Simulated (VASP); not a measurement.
# Gap, carriers and strain in BAs, part 2 of 3

The runs below take BAs at its given cell and follow the band edges through several levels. The start is a cell from a database of measured crystal structures.

VASP 6.6.1, plane waves and PAW; the level of theory is named at each step.

So far, least gap on mesh and path (eV): step 3 (bands on a dense mesh, PBE) 1.17; step 5 (bands with spin-orbit coupling, PBE, spin-orbit coupling) 1.11.

**8. Bands on the mesh of the strain series**

The unstrained gap is taken on the mesh of the strained cells, so that mesh errors cancel.

INCAR reads:

```
SYSTEM = BAs
PREC = Accurate
ENCUT = 420
EDIFF = 1E-06
NELM = 100
ISMEAR = 0
SIGMA = 0.02
LREAL = .FALSE.
ALGO = Normal
GGA = PE
NBANDS = 16
LORBIT = 11
LWAVE = .FALSE.
LCHARG = .FALSE.
KPAR = 4
ISIF = 2
```

POSCAR reads:

```
BAs
1.0
    0.0000000000      2.3885000000      2.3885000000
    2.3885000000      0.0000000000      2.3885000000
    2.3885000000      2.3885000000      0.0000000000
B As
1 1
Direct
    0.0000000000      0.0000000000      0.0000000000
    0.2500000000      0.2500000000      0.2500000000
```

KPOINTS reads:

```
Automatic mesh
0
Gamma
10 10 10
0 0 0
```

KPOINTS_OPT reads:

```
Line mode
16
Line-mode
Reciprocal
  0.00000000   0.00000000   0.00000000 GAMMA
  0.50000000   0.00000000   0.50000000 X

  0.50000000   0.00000000   0.50000000 X
  0.50000000   0.25000000   0.75000000 W

  0.50000000   0.25000000   0.75000000 W
  0.37500000   0.37500000   0.75000000 K

  0.37500000   0.37500000   0.75000000 K
  0.00000000   0.00000000   0.00000000 GAMMA

  0.00000000   0.00000000   0.00000000 GAMMA
  0.50000000   0.50000000   0.50000000 L

  0.50000000   0.50000000   0.50000000 L
  0.62500000   0.25000000   0.62500000 U

  0.62500000   0.25000000   0.62500000 U
  0.50000000   0.25000000   0.75000000 W

  0.50000000   0.25000000   0.75000000 W
  0.50000000   0.50000000   0.50000000 L

  0.50000000   0.50000000   0.50000000 L
  0.37500000   0.37500000   0.75000000 K

  0.62500000   0.25000000   0.62500000 U
  0.50000000   0.00000000   0.50000000 X
```

The projector-augmented-wave data sets are B and As (PBE family, release 64).

Command:

```bash
> mpirun -np 4 vasp_std
```

Run time: 3.8 s. Hardware: 4 MPI ranks of Intel Xeon 6975P-C (Granite Rapids), shared host; peak memory 0.55 GiB; 13 s of CPU time.

This step gave:

- electronic steps: 11
- bands: 16
- irreducible k points: 47
- free energy (TOTEN): -11.40 eV
- Fermi energy: 6.247 eV
- pressure: 3.497 GPa
- least gap on mesh and path: 1.171 eV
- least direct gap on mesh and path: 3.270 eV
- conduction bottom at k: 0.4, 0.4, 0

The electronic bands at the labelled points (eV, zero at the valence-band top; v1 is the highest filled band, c1 the lowest empty one):

| point | v3 | v2 | v1 | c1 | c2 | c3 | c4 |
| --- | --- | --- | --- | --- | --- | --- | --- |
| Γ | 0.00 | 0.00 | 0.00 | 3.27 | 3.27 | 3.27 | 4.68 |
| 0.53 of the way | -4.47 | -2.88 | -2.88 | 1.55 | 4.22 | 7.74 | 7.74 |
| X | -8.53 | -4.08 | -4.08 | 1.42 | 1.44 | 11.36 | 11.36 |
| 0.47 of the way | -8.35 | -4.75 | -4.64 | 2.71 | 2.82 | 9.87 | 10.18 |
| W | -8.07 | -5.49 | -5.20 | 5.24 | 5.93 | 6.80 | 7.03 |
| 0.53 of the way | -8.11 | -5.82 | -4.22 | 3.20 | 5.62 | 8.11 | 8.65 |
| K | -8.15 | -5.96 | -3.49 | 2.04 | 5.54 | 9.20 | 9.75 |
| 0.47 of the way | -5.47 | -4.08 | -1.29 | 3.93 | 5.11 | 6.01 | 7.00 |
| Γ | 0.00 | 0.00 | 0.00 | 3.27 | 3.27 | 3.27 | 4.68 |
| 0.53 of the way | -5.32 | -1.23 | -1.23 | 3.02 | 4.71 | 4.71 | 8.10 |
| L | -8.79 | -1.82 | -1.82 | 2.69 | 4.78 | 4.78 | 8.86 |
| 0.53 of the way | -8.36 | -4.45 | -2.65 | 2.95 | 6.11 | 6.65 | 8.74 |
| U | -8.15 | -5.96 | -3.49 | 2.04 | 5.54 | 9.20 | 9.75 |
| 0.53 of the way | -8.10 | -5.79 | -4.39 | 3.50 | 5.64 | 7.90 | 8.40 |
| W | -8.07 | -5.49 | -5.20 | 5.24 | 5.93 | 6.80 | 7.03 |
| 0.47 of the way | -8.24 | -4.76 | -3.23 | 4.03 | 4.84 | 7.60 | 9.05 |
| L | -8.79 | -1.82 | -1.82 | 2.69 | 4.78 | 4.78 | 8.86 |
| 0.47 of the way | -8.45 | -4.02 | -2.50 | 3.11 | 5.67 | 6.27 | 8.98 |
| K | -8.15 | -5.96 | -3.49 | 2.04 | 5.54 | 9.20 | 9.75 |
| jump to U | -8.15 | -5.96 | -3.49 | 2.04 | 5.54 | 9.20 | 9.75 |
| 0.53 of the way | -8.44 | -4.83 | -3.95 | 1.56 | 2.64 | 10.76 | 10.86 |
| X | -8.53 | -4.08 | -4.08 | 1.42 | 1.44 | 11.36 | 11.36 |

Of the projections kept (B, As), the largest for each band there; the rest of the weight can lie on other orbitals:

| point | v3 | v2 | v1 | c1 | c2 | c3 | c4 |
| --- | --- | --- | --- | --- | --- | --- | --- |
| Γ | As 0.51 | As 0.51 | As 0.51 | As 0.68 | As 0.68 | As 0.68 | B 0.57 |
| X | B 0.59 | As 0.57 | As 0.57 | B 0.50 | As 0.61 | B 0.54 | B 0.54 |
| W | B 0.63 | As 0.65 | As 0.54 | B 0.70 | B 0.67 | As 1.00 | As 0.65 |
| K | B 0.60 | As 0.60 | As 0.57 | As 0.55 | B 0.56 | As 0.52 | As 0.53 |
| Γ | As 0.51 | As 0.51 | As 0.51 | As 0.68 | As 0.68 | As 0.68 | B 0.57 |
| L | As 0.51 | As 0.55 | As 0.55 | B 0.51 | As 0.65 | As 0.65 | B 0.75 |

On this path the gap is indirect, 1.17 eV, with the valence top at Γ and the conduction bottom between Γ and X. The least direct gap is 3.27 eV.

**9. Strained cell, atoms relaxed, strain hydrostatic -0.5 %**

Strain can move atoms inside the cell where symmetry leaves them free, so a relaxation comes before the gap is read.

INCAR, as its differences from that of step 8:

```diff
@@ -10,3 +10,3 @@
 GGA = PE
-NBANDS = 16
+NBANDS = 10
 LORBIT = 11
@@ -15,2 +15,5 @@
 KPAR = 4
+IBRION = 2
+NSW = 30
 ISIF = 2
+EDIFFG = -0.003
```

POSCAR reads:

```
BAs
1.0
    0.0000000000      2.3765575000      2.3765575000
    2.3765575000      0.0000000000      2.3765575000
    2.3765575000      2.3765575000      0.0000000000
B As
1 1
Direct
    0.0000000000      0.0000000000      0.0000000000
    0.2500000000      0.2500000000      0.2500000000
```

KPOINTS is that of step 8.

Command:

```bash
> mpirun -np 4 vasp_std
```

The job ended after 1.8 s (4 MPI ranks; peak memory 0.51 GiB).

The forces vanish from the start, and no atom moves.

This step gave:

* electronic steps: 12
* bands: 10
* free energy (TOTEN): -11.39 eV
* Fermi energy: 6.44 eV
* pressure: 5.738 GPa
* gap on the k-mesh: 1.156 eV
* least direct gap on the k-mesh: 3.289 eV

**10. Bands of the strained cell, strain hydrostatic -0.5 %**

The gap is read at the strained, relaxed geometry.

INCAR, as its differences from that of step 9:

```diff
@@ -10,3 +10,3 @@
 GGA = PE
-NBANDS = 10
+NBANDS = 16
 LORBIT = 11
@@ -15,5 +15,2 @@
 KPAR = 4
-IBRION = 2
-NSW = 30
 ISIF = 2
-EDIFFG = -0.003
```

POSCAR is that of step 9.

KPOINTS is that of step 9.

KPOINTS_OPT is that of step 8.

Command:

```bash
> mpirun -np 4 vasp_std
```

Wall time 4 s (4 MPI ranks); peak memory 0.56 GiB; 13 s of CPU time.

Numbers from this step:

| Property | Result |
| --- | --- |
| electronic steps | 11 |
| bands | 16 |
| Fermi energy | 6.435 eV |
| pressure | 5.762 GPa |
| least gap on mesh and path | 1.155 eV |
| least direct gap on mesh and path | 3.289 eV |

The electronic bands at the labelled points (eV, zero at the valence-band top; v1 is the highest filled band, c1 the lowest empty one):

| point | v3 | v2 | v1 | c1 | c2 | c3 | c4 |
| --- | --- | --- | --- | --- | --- | --- | --- |
| Γ | 0.00 | 0.00 | 0.00 | 3.29 | 3.29 | 3.29 | 4.88 |
| 0.53 of the way | -4.48 | -2.93 | -2.93 | 1.55 | 4.25 | 7.83 | 7.83 |
| X | -8.62 | -4.15 | -4.15 | 1.40 | 1.42 | 11.50 | 11.50 |
| 0.47 of the way | -8.43 | -4.82 | -4.72 | 2.70 | 2.83 | 9.98 | 10.30 |
| W | -8.14 | -5.58 | -5.29 | 5.24 | 6.02 | 6.83 | 7.12 |
| 0.47 of the way | -8.17 | -5.88 | -4.46 | 3.51 | 5.68 | 7.98 | 8.49 |
| K | -8.23 | -6.06 | -3.54 | 2.03 | 5.57 | 9.30 | 9.88 |
| 0.53 of the way | -4.82 | -3.55 | -1.00 | 4.05 | 4.72 | 5.62 | 7.05 |
| Γ | 0.00 | 0.00 | 0.00 | 3.29 | 3.29 | 3.29 | 4.88 |
| 0.53 of the way | -5.37 | -1.25 | -1.25 | 3.10 | 4.74 | 4.74 | 8.20 |
| L | -8.90 | -1.85 | -1.85 | 2.78 | 4.79 | 4.79 | 8.89 |
| 0.47 of the way | -8.55 | -4.07 | -2.53 | 3.13 | 5.74 | 6.31 | 9.06 |
| U | -8.23 | -6.06 | -3.54 | 2.03 | 5.57 | 9.30 | 9.88 |
| 0.47 of the way | -8.18 | -5.92 | -4.29 | 3.21 | 5.66 | 8.19 | 8.75 |
| W | -8.14 | -5.58 | -5.29 | 5.24 | 6.02 | 6.83 | 7.12 |
| 0.47 of the way | -8.33 | -4.83 | -3.28 | 4.05 | 4.88 | 7.69 | 9.15 |
| L | -8.90 | -1.85 | -1.85 | 2.78 | 4.79 | 4.79 | 8.89 |
| 0.53 of the way | -8.46 | -4.50 | -2.69 | 2.97 | 6.18 | 6.70 | 8.82 |
| K | -8.23 | -6.06 | -3.54 | 2.03 | 5.57 | 9.30 | 9.88 |
| jump to U | -8.23 | -6.06 | -3.54 | 2.03 | 5.57 | 9.30 | 9.88 |
| 0.47 of the way | -8.49 | -5.08 | -3.97 | 1.59 | 2.95 | 10.73 | 10.87 |
| X | -8.62 | -4.15 | -4.15 | 1.40 | 1.42 | 11.50 | 11.50 |

Of the projections kept (B, As), the largest for each band there; the rest of the weight can lie on other orbitals:

| point | v3 | v2 | v1 | c1 | c2 | c3 | c4 |
| --- | --- | --- | --- | --- | --- | --- | --- |
| Γ | As 0.51 | As 0.51 | As 0.51 | As 0.69 | As 0.69 | As 0.69 | B 0.58 |
| X | B 0.59 | As 0.57 | As 0.57 | B 0.50 | As 0.62 | B 0.54 | B 0.54 |
| W | B 0.63 | As 0.65 | As 0.54 | B 0.70 | B 0.67 | As 1.00 | As 0.65 |
| K | B 0.60 | As 0.60 | As 0.57 | As 0.55 | B 0.56 | As 0.52 | As 0.53 |
| Γ | As 0.51 | As 0.51 | As 0.51 | As 0.69 | As 0.69 | As 0.69 | B 0.58 |
| L | As 0.51 | As 0.55 | As 0.55 | B 0.50 | As 0.66 | As 0.66 | B 0.75 |

On this path the gap is indirect, 1.16 eV, with the valence top at Γ and the conduction bottom between Γ and X. The least direct gap is 3.29 eV.

**11. Strained cell, atoms relaxed, strain hydrostatic 0.5 %**

INCAR, as its differences from that of step 10:

```diff
@@ -10,3 +10,3 @@
 GGA = PE
-NBANDS = 16
+NBANDS = 10
 LORBIT = 11
@@ -15,2 +15,5 @@
 KPAR = 4
+IBRION = 2
+NSW = 30
 ISIF = 2
+EDIFFG = -0.003
```

POSCAR reads:

```
BAs
1.0
    0.0000000000      2.4004425000      2.4004425000
    2.4004425000      0.0000000000      2.4004425000
    2.4004425000      2.4004425000      0.0000000000
B As
1 1
Direct
    0.0000000000      0.0000000000      0.0000000000
    0.2500000000      0.2500000000      0.2500000000
```

KPOINTS is that of step 10.

Command:

```bash
> mpirun -np 4 vasp_std
```

The job ended after 1.8 s (4 MPI ranks; peak memory 0.51 GiB).

The forces vanish from the start, and no atom moves.

**12. Bands of the strained cell, strain hydrostatic 0.5 %**

INCAR, as its differences from that of step 11:

```diff
@@ -10,3 +10,3 @@
 GGA = PE
-NBANDS = 10
+NBANDS = 16
 LORBIT = 11
@@ -15,5 +15,2 @@
 KPAR = 4
-IBRION = 2
-NSW = 30
 ISIF = 2
-EDIFFG = -0.003
```

POSCAR is that of step 11.

KPOINTS is that of step 11.

KPOINTS_OPT is that of step 10.

Command:

```bash
> mpirun -np 4 vasp_std
```

Run time: 3.8 s. Hardware: 4 MPI ranks; peak memory 0.56 GiB.

The electronic bands at the labelled points (eV, zero at the valence-band top; v1 is the highest filled band, c1 the lowest empty one):

| point | v3 | v2 | v1 | c1 | c2 | c3 | c4 |
| --- | --- | --- | --- | --- | --- | --- | --- |
| Γ | 0.00 | 0.00 | 0.00 | 3.25 | 3.25 | 3.25 | 4.49 |
| 0.53 of the way | -4.46 | -2.83 | -2.83 | 1.56 | 4.20 | 7.66 | 7.66 |
| X | -8.45 | -4.02 | -4.02 | 1.44 | 1.45 | 11.22 | 11.22 |
| 0.47 of the way | -8.28 | -4.67 | -4.57 | 2.71 | 2.81 | 9.76 | 10.06 |
| W | -8.00 | -5.40 | -5.11 | 5.24 | 5.85 | 6.77 | 6.94 |
| 0.53 of the way | -8.04 | -5.73 | -4.16 | 3.19 | 5.58 | 8.02 | 8.56 |
| K | -8.08 | -5.86 | -3.44 | 2.04 | 5.50 | 9.11 | 9.63 |
| 0.47 of the way | -5.43 | -4.01 | -1.28 | 3.87 | 5.07 | 5.95 | 6.93 |
| Γ | 0.00 | 0.00 | 0.00 | 3.25 | 3.25 | 3.25 | 4.49 |
| 0.47 of the way | -4.51 | -1.05 | -1.05 | 3.03 | 4.54 | 4.54 | 7.56 |
| L | -8.68 | -1.80 | -1.80 | 2.60 | 4.76 | 4.76 | 8.83 |
| 0.47 of the way | -8.35 | -3.97 | -2.46 | 3.08 | 5.60 | 6.23 | 8.90 |
| U | -8.08 | -5.86 | -3.44 | 2.04 | 5.50 | 9.11 | 9.63 |
| 0.47 of the way | -8.04 | -5.73 | -4.16 | 3.19 | 5.58 | 8.02 | 8.56 |
| W | -8.00 | -5.40 | -5.11 | 5.24 | 5.85 | 6.77 | 6.94 |
| 0.47 of the way | -8.15 | -4.70 | -3.17 | 4.00 | 4.79 | 7.52 | 8.95 |
| L | -8.68 | -1.80 | -1.80 | 2.60 | 4.76 | 4.76 | 8.83 |
| 0.47 of the way | -8.35 | -3.97 | -2.46 | 3.08 | 5.60 | 6.23 | 8.90 |
| K | -8.08 | -5.86 | -3.44 | 2.04 | 5.50 | 9.11 | 9.63 |
| jump to U | -8.08 | -5.86 | -3.44 | 2.04 | 5.50 | 9.11 | 9.63 |
| 0.47 of the way | -8.33 | -4.92 | -3.85 | 1.62 | 2.94 | 10.48 | 10.59 |
| X | -8.45 | -4.02 | -4.02 | 1.44 | 1.45 | 11.22 | 11.22 |

Of the projections kept (B, As), the largest for each band there; the rest of the weight can lie on other orbitals:

| point | v3 | v2 | v1 | c1 | c2 | c3 | c4 |
| --- | --- | --- | --- | --- | --- | --- | --- |
| Γ | As 0.51 | As 0.51 | As 0.51 | As 0.68 | As 0.68 | As 0.68 | B 0.57 |
| X | B 0.59 | As 0.57 | As 0.57 | B 0.50 | As 0.60 | B 0.54 | B 0.54 |
| W | B 0.64 | As 0.65 | As 0.54 | B 0.70 | B 0.68 | As 1.00 | As 0.65 |
| K | B 0.60 | As 0.60 | As 0.57 | As 0.55 | B 0.57 | As 0.51 | As 0.53 |
| Γ | As 0.51 | As 0.51 | As 0.51 | As 0.68 | As 0.68 | As 0.68 | B 0.57 |
| L | As 0.51 | As 0.55 | As 0.55 | B 0.51 | As 0.65 | As 0.65 | B 0.75 |

On this path the gap is indirect, 1.19 eV, with the valence top at Γ and the conduction bottom between Γ and X. The least direct gap is 3.25 eV.

**13. Strained cell, atoms relaxed, strain along x -0.5 %**

INCAR, as its differences from that of step 12:

```diff
@@ -10,3 +10,3 @@
 GGA = PE
-NBANDS = 16
+NBANDS = 10
 LORBIT = 11
@@ -15,2 +15,5 @@
 KPAR = 4
+IBRION = 2
+NSW = 30
 ISIF = 2
+EDIFFG = -0.003
```

POSCAR reads:

```
BAs
1.0
    0.0000000000      2.3885000000      2.3885000000
    2.3765575000      0.0000000000      2.3885000000
    2.3765575000      2.3885000000      0.0000000000
B As
1 1
Direct
    0.0000000000      0.0000000000      0.0000000000
    0.2500000000      0.2500000000      0.2500000000
```

KPOINTS is that of step 12.

Command:

```bash
> mpirun -np 4 vasp_std
```

Run time: 2.4 s. Hardware: 4 MPI ranks; peak memory 0.55 GiB.

The run keeps the 8 symmetry operations of its start, so it cannot find a distortion of lower symmetry.

The forces vanish from the start, and no atom moves.

**14. Bands of the strained cell, strain along x -0.5 %**

INCAR, as its differences from that of step 13:

```diff
@@ -10,3 +10,3 @@
 GGA = PE
-NBANDS = 10
+NBANDS = 16
 LORBIT = 11
@@ -15,5 +15,2 @@
 KPAR = 4
-IBRION = 2
-NSW = 30
 ISIF = 2
-EDIFFG = -0.003
```

POSCAR is that of step 13.

KPOINTS is that of step 13.

KPOINTS_OPT reads:

```
Line mode
16
Line-mode
Reciprocal
  0.00000000   0.00000000   0.00000000 GAMMA
  0.50000000   0.00000000   0.50000000 X

  0.50000000   0.00000000   0.50000000 X
  0.75251888   0.25251888   0.50000000 Y

  0.75251888   0.25251888   0.50000000 Y
  0.75251888   0.37625944   0.37625944 S

  0.75251888   0.37625944   0.37625944 S
  0.00000000   0.00000000   0.00000000 GAMMA

  0.00000000   0.00000000   0.00000000 GAMMA
  0.00000000  -0.50000000  -0.50000000 Z

  0.00000000  -0.50000000  -0.50000000 Z
  0.24748112  -0.37625944  -0.37625944 S1

  0.24748112  -0.37625944  -0.37625944 S1
  0.50000000   0.00000000   0.00000000 N

  0.50000000   0.00000000   0.00000000 N
  0.50000000  -0.25000000   0.25000000 P

  0.50000000  -0.25000000   0.25000000 P
  0.24748112  -0.50000000  -0.25251888 Y1

  0.24748112  -0.50000000  -0.25251888 Y1
  0.00000000  -0.50000000  -0.50000000 Z

  0.50000000   0.00000000   0.50000000 X
  0.50000000  -0.25000000   0.25000000 P
```

Command:

```bash
> mpirun -np 4 vasp_std
```

It took 5 s on 4 MPI ranks; peak memory 0.65 GiB.

The electronic bands at the labelled points (eV, zero at the valence-band top; v1 is the highest filled band, c1 the lowest empty one):

| point | v3 | v2 | v1 | c1 | c2 | c3 | c4 |
| --- | --- | --- | --- | --- | --- | --- | --- |
| Γ | -0.05 | -0.05 | 0.00 | 3.22 | 3.26 | 3.26 | 4.72 |
| 0.53 of the way | -4.52 | -2.92 | -2.91 | 1.54 | 4.20 | 7.69 | 7.79 |
| X | -8.61 | -4.12 | -4.12 | 1.40 | 1.42 | 11.34 | 11.41 |
| 0.53 of the way | -8.37 | -4.95 | -4.81 | 3.05 | 3.20 | 9.39 | 9.70 |
| Y | -8.12 | -5.56 | -5.26 | 5.18 | 5.89 | 6.76 | 7.00 |
| 0.53 of the way | -8.16 | -5.88 | -4.30 | 3.09 | 5.49 | 8.15 | 8.69 |
| S | -8.20 | -6.01 | -3.58 | 1.95 | 5.40 | 9.24 | 9.78 |
| 0.53 of the way | -4.84 | -3.54 | -1.06 | 3.95 | 4.68 | 5.58 | 6.97 |
| Γ | -0.05 | -0.05 | 0.00 | 3.22 | 3.26 | 3.26 | 4.72 |
| 0.53 of the way | -4.47 | -2.95 | -2.95 | 1.48 | 4.19 | 7.74 | 7.74 |
| Z | -8.57 | -4.17 | -4.17 | 1.35 | 1.36 | 11.38 | 11.38 |
| 0.47 of the way | -8.47 | -4.90 | -4.04 | 1.48 | 2.54 | 10.79 | 10.88 |
| S1 | -8.20 | -6.01 | -3.58 | 1.95 | 5.40 | 9.24 | 9.78 |
| 0.53 of the way | -8.51 | -4.05 | -2.58 | 3.04 | 5.70 | 6.25 | 8.93 |
| N | -8.86 | -1.89 | -1.83 | 2.68 | 4.73 | 4.77 | 8.84 |
| 0.53 of the way | -8.30 | -4.83 | -3.27 | 4.04 | 4.87 | 7.59 | 9.05 |
| P | -8.13 | -5.55 | -5.27 | 5.25 | 5.98 | 6.83 | 7.09 |
| 0.53 of the way | -8.21 | -6.03 | -3.54 | 2.06 | 5.58 | 9.11 | 9.71 |
| Y1 | -8.12 | -5.56 | -5.26 | 5.18 | 5.89 | 6.76 | 7.00 |
| 0.53 of the way | -8.39 | -4.82 | -4.71 | 2.61 | 2.71 | 9.90 | 10.22 |
| Z | -8.57 | -4.17 | -4.17 | 1.35 | 1.36 | 11.38 | 11.38 |
| jump to X | -8.61 | -4.12 | -4.12 | 1.40 | 1.42 | 11.34 | 11.41 |
| 0.47 of the way | -8.42 | -4.79 | -4.70 | 2.71 | 2.82 | 9.93 | 10.22 |
| P | -8.13 | -5.55 | -5.27 | 5.25 | 5.98 | 6.83 | 7.09 |

Of the projections kept (B, As), the largest for each band there; the rest of the weight can lie on other orbitals:

| point | v3 | v2 | v1 | c1 | c2 | c3 | c4 |
| --- | --- | --- | --- | --- | --- | --- | --- |
| Γ | As 0.51 | As 0.51 | As 0.51 | As 0.68 | As 0.68 | As 0.68 | B 0.57 |
| X | B 0.59 | As 0.57 | As 0.57 | B 0.50 | As 0.62 | B 0.54 | B 0.54 |
| Y | B 0.63 | As 0.65 | As 0.54 | B 0.70 | B 0.66 | As 0.98 | As 0.65 |
| S | B 0.60 | As 0.60 | As 0.57 | As 0.55 | B 0.55 | As 0.52 | As 0.53 |
| Γ | As 0.51 | As 0.51 | As 0.51 | As 0.68 | As 0.68 | As 0.68 | B 0.57 |
| Z | B 0.59 | As 0.57 | As 0.57 | B 0.50 | As 0.61 | B 0.54 | B 0.54 |

The path shows an indirect gap of 1.09 eV (valence top at Γ, conduction bottom between Γ and Z). The least direct gap is 3.22 eV.

**15. Strained cell, atoms relaxed, strain along x 0.5 %**

INCAR, as its differences from that of step 14:

```diff
@@ -10,3 +10,3 @@
 GGA = PE
-NBANDS = 16
+NBANDS = 10
 LORBIT = 11
@@ -15,2 +15,5 @@
 KPAR = 4
+IBRION = 2
+NSW = 30
 ISIF = 2
+EDIFFG = -0.003
```

POSCAR reads:

```
BAs
1.0
    0.0000000000      2.3885000000      2.3885000000
    2.4004425000      0.0000000000      2.3885000000
    2.4004425000      2.3885000000      0.0000000000
B As
1 1
Direct
    0.0000000000      0.0000000000      0.0000000000
    0.2500000000      0.2500000000      0.2500000000
```

KPOINTS is that of step 14.

Command:

```bash
> mpirun -np 4 vasp_std
```

It took 2.6 s on 4 MPI ranks; peak memory 0.55 GiB; 7.5 s of CPU time.

The forces vanish from the start, and no atom moves.

**16. Bands of the strained cell, strain along x 0.5 %**

INCAR, as its differences from that of step 15:

```diff
@@ -10,3 +10,3 @@
 GGA = PE
-NBANDS = 10
+NBANDS = 16
 LORBIT = 11
@@ -15,5 +15,2 @@
 KPAR = 4
-IBRION = 2
-NSW = 30
 ISIF = 2
-EDIFFG = -0.003
```

POSCAR is that of step 15.

KPOINTS is that of step 15.

KPOINTS_OPT reads:

```
Line mode
16
Line-mode
Reciprocal
  0.00000000   0.00000000   0.00000000 GAMMA
 -0.50000000  -0.50000000   0.00000000 X

 -0.50000000  -0.50000000   0.00000000 X
 -0.74751863  -0.50000000  -0.24751863 Y

 -0.74751863  -0.50000000  -0.24751863 Y
 -0.74751863  -0.37375931  -0.37375931 S

 -0.74751863  -0.37375931  -0.37375931 S
  0.00000000   0.00000000   0.00000000 GAMMA

  0.00000000   0.00000000   0.00000000 GAMMA
  0.00000000   0.50000000   0.50000000 Z

  0.00000000   0.50000000   0.50000000 Z
 -0.25248137   0.37375931   0.37375931 S1

 -0.25248137   0.37375931   0.37375931 S1
 -0.50000000   0.00000000   0.00000000 N

 -0.50000000   0.00000000   0.00000000 N
 -0.50000000  -0.25000000   0.25000000 P

 -0.50000000  -0.25000000   0.25000000 P
 -0.25248137   0.24751863   0.50000000 Y1

 -0.25248137   0.24751863   0.50000000 Y1
  0.00000000   0.50000000   0.50000000 Z

 -0.50000000  -0.50000000   0.00000000 X
 -0.50000000  -0.25000000   0.25000000 P
```

Command:

```bash
> mpirun -np 4 vasp_std
```

Run time: 5.2 s. Hardware: 4 MPI ranks; peak memory 0.64 GiB.

Within 0.02 Å the cell has space group F-43m; at a tight tolerance a small distortion makes it I-4m2.

**17. Deformation of the gap**

This step: gap under strain, PBE; plane waves and PAW (VASP 6.6.1).

The slopes are differences of the gaps above.

This step runs nothing: it gathers the runs above.

Linear strain along the axis, or along all three; slopes differ where strain splits an edge or moves it to another point. Gap under strain:

| strain | gap at -0.5 % (eV) | gap unstrained (eV) | gap at +0.5 % (eV) | slope under compression (eV per unit strain) | slope under tension (eV per unit strain) |
| --- | --- | --- | --- | --- | --- |
| hydrostatic | 1.155 | 1.171 | 1.186 | 3.16 | 3.08 |
| along x | 1.089 | 1.171 | 1.138 | 16.24 | -6.5 |

**18. Orbitals for bands with HSE06**

This step: PBE; plane waves and PAW (B, As) (VASP 6.6.1).

The hybrid starts from PBE orbitals, which saves many expensive cycles.

INCAR reads:

```
SYSTEM = BAs
PREC = Accurate
ENCUT = 420
EDIFF = 1E-05
NELM = 100
ISMEAR = 0
SIGMA = 0.02
LREAL = .FALSE.
ALGO = Normal
GGA = PE
NBANDS = 10
LORBIT = 11
LWAVE = .TRUE.
LCHARG = .FALSE.
KPAR = 4
```

POSCAR reads:

```
BAs
1.0
    0.0000000000      2.3885000000      2.3885000000
    2.3885000000      0.0000000000      2.3885000000
    2.3885000000      2.3885000000      0.0000000000
B As
1 1
Direct
    0.0000000000      0.0000000000      0.0000000000
    0.2500000000      0.2500000000      0.2500000000
```

KPOINTS reads:

```
Automatic mesh
0
Gamma
6 6 6
0 0 0
```

Command:

```bash
> mpirun -np 4 vasp_std
```

Wall time 1.4 s (4 MPI ranks); peak memory 0.47 GiB.

A gap read on the k-mesh alone can miss the band edges.

This step gave:

| Property | Result |
| --- | --- |
| bands | 10 |
| irreducible k points | 16 |
| symmetry operations | 24 |
| free energy (TOTEN) | -11.38 eV |
| Fermi energy | 6.260 eV |
| pressure | 3.544 GPa |
| conduction bottom at k | 0.3333, 0.3333, 0 |
| gap on the k-mesh | 1.268 eV |
| least direct gap on the k-mesh | 3.268 eV |

At this level the gap is 1.27 eV on the k-mesh of the self-consistent run, which can miss the band edges.

[end of part 2 of 3]

[Lines on the potential files, build, host, timing and source positions are cut from VASP's logs without a mark.]

[Logs are printed without paths, hosts, clocks, repeated set-up lines and the standing remarks that a program may print on its own settings, such as how far it seeks lower states.]

[Hosts, paths, dates, database ids (printed as entryN), source tags and the programs' standing remarks are cut or masked in the printed files.]

[In band tables of VASP the shares of atoms and orbitals are scaled to a sum of 1 inside the atoms' spheres.]
